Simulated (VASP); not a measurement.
Input of a VASP 6.6.1 run:

INCAR

```
SYSTEM = Sr2Bi
ALGO = Normal
DIPOL = 0.5 0.5 0.500
EDIFF = 1E-7
ENCUT = 520
GGA = PE
IDIPOL = 3
ISIF = 2
ISMEAR = -1
LASPH = .True.
LCHARG = .False.
LDIPOL = .True.
LREAL = .False.
LWAVE = .False.
NBANDS = 82
NELM = 60
PREC = Accurate
SIGMA = 0.05
```

File KPOINTS:

```
k-points
0
Gamma
  6 6 1
  0 0 0
```

File POSCAR:

```
Sr2Bi
1.0
    5.0100000000      0.0000000000      0.0000000000
    0.0000000000      5.0100000000      0.0000000000
    0.0000000000      0.0000000000     29.8865600000
Sr Bi
8 4
Direct
    0.0000000000      0.0000000000      0.2509489215
    0.0000000000      0.5000000000      0.3521074356
    0.5000000000      0.0000000000      0.3521074356
    0.0000000000      0.0000000000      0.4532659496
    0.5000000000      0.5000000000      0.5467340504
    0.5000000000      0.0000000000      0.6478925644
    0.0000000000      0.5000000000      0.6478925644
    0.5000000000      0.5000000000      0.7490510785
    0.5000000000      0.5000000000      0.2704707400
    0.5000000000      0.5000000000      0.4337441311
    0.0000000000      0.0000000000      0.5662558689
    0.0000000000      0.0000000000      0.7295292600
```

Potentials or basis: VASP PAW PBE potentials, release 64 (Sr_sv, Bi_d).

Command:

```bash
$ cat potpaw_PBE.64/Sr_sv/POTCAR potpaw_PBE.64/Bi_d/POTCAR > POTCAR
$ mpirun -np 1 vasp_std > vasp.out
```

**Question.** Estimate the largest force.

**Answer.** 0.409 eV/Å.

**Question.** What does it give for the band gap on the k mesh?

**Answer.** 0.11 eV, indirect (least direct gap 0.13 eV).

Forces in eV/Å, atoms in the order of the input:
```
Sr   0.000  0.000 -0.199
Sr   0.000  0.000 -0.076
Sr   0.000  0.000 -0.076
Sr   0.000  0.000  0.409
Sr   0.000  0.000 -0.409
Sr   0.000  0.000  0.076
Sr   0.000  0.000  0.076
Sr   0.000  0.000  0.199
Bi   0.000  0.000 -0.217
Bi   0.000  0.000 -0.035
Bi   0.000  0.000  0.035
Bi   0.000  0.000  0.217
```

Caveat: spin-orbit coupling is left out, which as a rule narrows the gap of such compounds by several tenths of an eV.

The PBE single point behind this (12 atoms in its input) needed 23 min on one MPI rank of Intel Xeon 6975P-C (Granite Rapids). The host was shared with other jobs, which can slow a run.
